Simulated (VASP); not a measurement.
## BiO: single point with PBE

The system is BiO.

```xyz
2
Lattice="1.9999 1.1546 3.1223 -1.9999 1.1546 3.1223 0.0000 -2.3093 3.1223" Properties=species:S:1:pos:R:3 pbc="T T T"
Bi    0.0000    0.0000    0.0681
O     0.0000    0.0000    2.5078
```

The cell comes from a database or a generator and needn't be the stable form of this composition.

| Property | Result |
| --- | --- |
| Program | VASP 6.6.1 |
| Task | single point |
| Functional | PBE |
| Potentials or basis | VASP PAW PBE potentials, release 64 (Bi_d_GW, O_GW) |
| Cutoff | 500 eV |
| k mesh | 5 × 5 × 5 |
| Occupations | gaussian, width 0.02 eV |
| Spin | no spin polarisation |

```
Pressure               : 0.0 GPa
Largest force          : 0.023 eV/Å
Band gap on the k mesh : none (metal or under the smearing width)
```

Forces in eV/Å, atoms in the order of the input:
```
Bi   0.000  0.000  0.023
O    0.000  0.000 -0.023
```

Stress tensor (GPa, compression positive):
```
-0.24  0.00  0.00
 0.00 -0.24  0.00
 0.00  0.00  0.50
```

Levels at points of the mesh, in eV from the Fermi level:
```csv
k point,band 8,band 9,band 10,band 11,band 12,band 13,band 14,band 15
"(0.00, 0.00, 0.00)",-10.13,-4.13,-4.13,-3.87,2.33,2.33,2.63,5.59
```

Run time: 25 s on 1 thread of Intel(R) Xeon(R) Platinum 8259CL CPU @ 2.50GHz (Skylake/Cascade Lake) (shared host), peak memory 0.17 GiB.

Caveat: the k mesh is coarse (spacing up to 0.39 Å⁻¹), so the values aren't converged; the cutoff is under 1.25 times the usual one of these potentials, so pressure, stress and relaxed cells hold a basis-set (Pulay) error; spin-orbit coupling is left out, which moves the levels of the heavy elements; an odd number of electrons without spin polarisation forces a metal; a magnetic or distorted state may lie lower.
